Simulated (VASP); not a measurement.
A run of VASP 6.6.1:

File INCAR:

```
PREC = Accurate
ENCUT = 520
EDIFF = 1E-6
ISMEAR = 0
SIGMA = 0.05
LREAL = False
LASPH = True
NELM = 80
ALGO = Normal
ISIF = 2
LWAVE = False
LCHARG = False
ISPIN = 2
MAGMOM = 0.6 0.6 0 0
LORBIT = 11
NUPDOWN = 0
LMAXMIX = 4
LDAU = True
LDAUTYPE = 2
LDAUL = 2 -1
LDAUU = 2 0
LDAUJ = 0 0
LDAUPRINT = 1
GGA = PE
NBANDS = 29
```

The input KPOINTS:

```
regular mesh
0
Gamma
  6 5 3
```

POSCAR

```
CuTe
1.0
    3.0999997600      0.0000000000      0.0000000000
    0.0000000000      4.0199996900      0.0000000000
    0.0000000000      0.0000000000      6.8599994700
Cu Te
2 2
Direct
    0.0000000000      0.5000000000      0.4490000000
    0.5000000000      0.0000000000      0.5510000000
    0.0000000000      0.0000000000      0.2230000000
    0.5000000000      0.5000000000      0.7770000000
```

Potentials or basis: VASP PAW PBE potentials, release 64 (Cu, Te).

Command:

```sh
$ cat potpaw_PBE.64/Cu/POTCAR potpaw_PBE.64/Te/POTCAR > POTCAR
$ mpirun -np 1 vasp_std > vasp.out
```

Hardware: 1 thread of AMD EPYC 7571, on a shared host.

Problem. Estimate the wall time of this run.

Solution. Wall time 4.1 min on 1 thread of AMD EPYC 7571, with other jobs on the host, peak memory 0.23 GiB. Counts: scf iterations 14, k points 24.
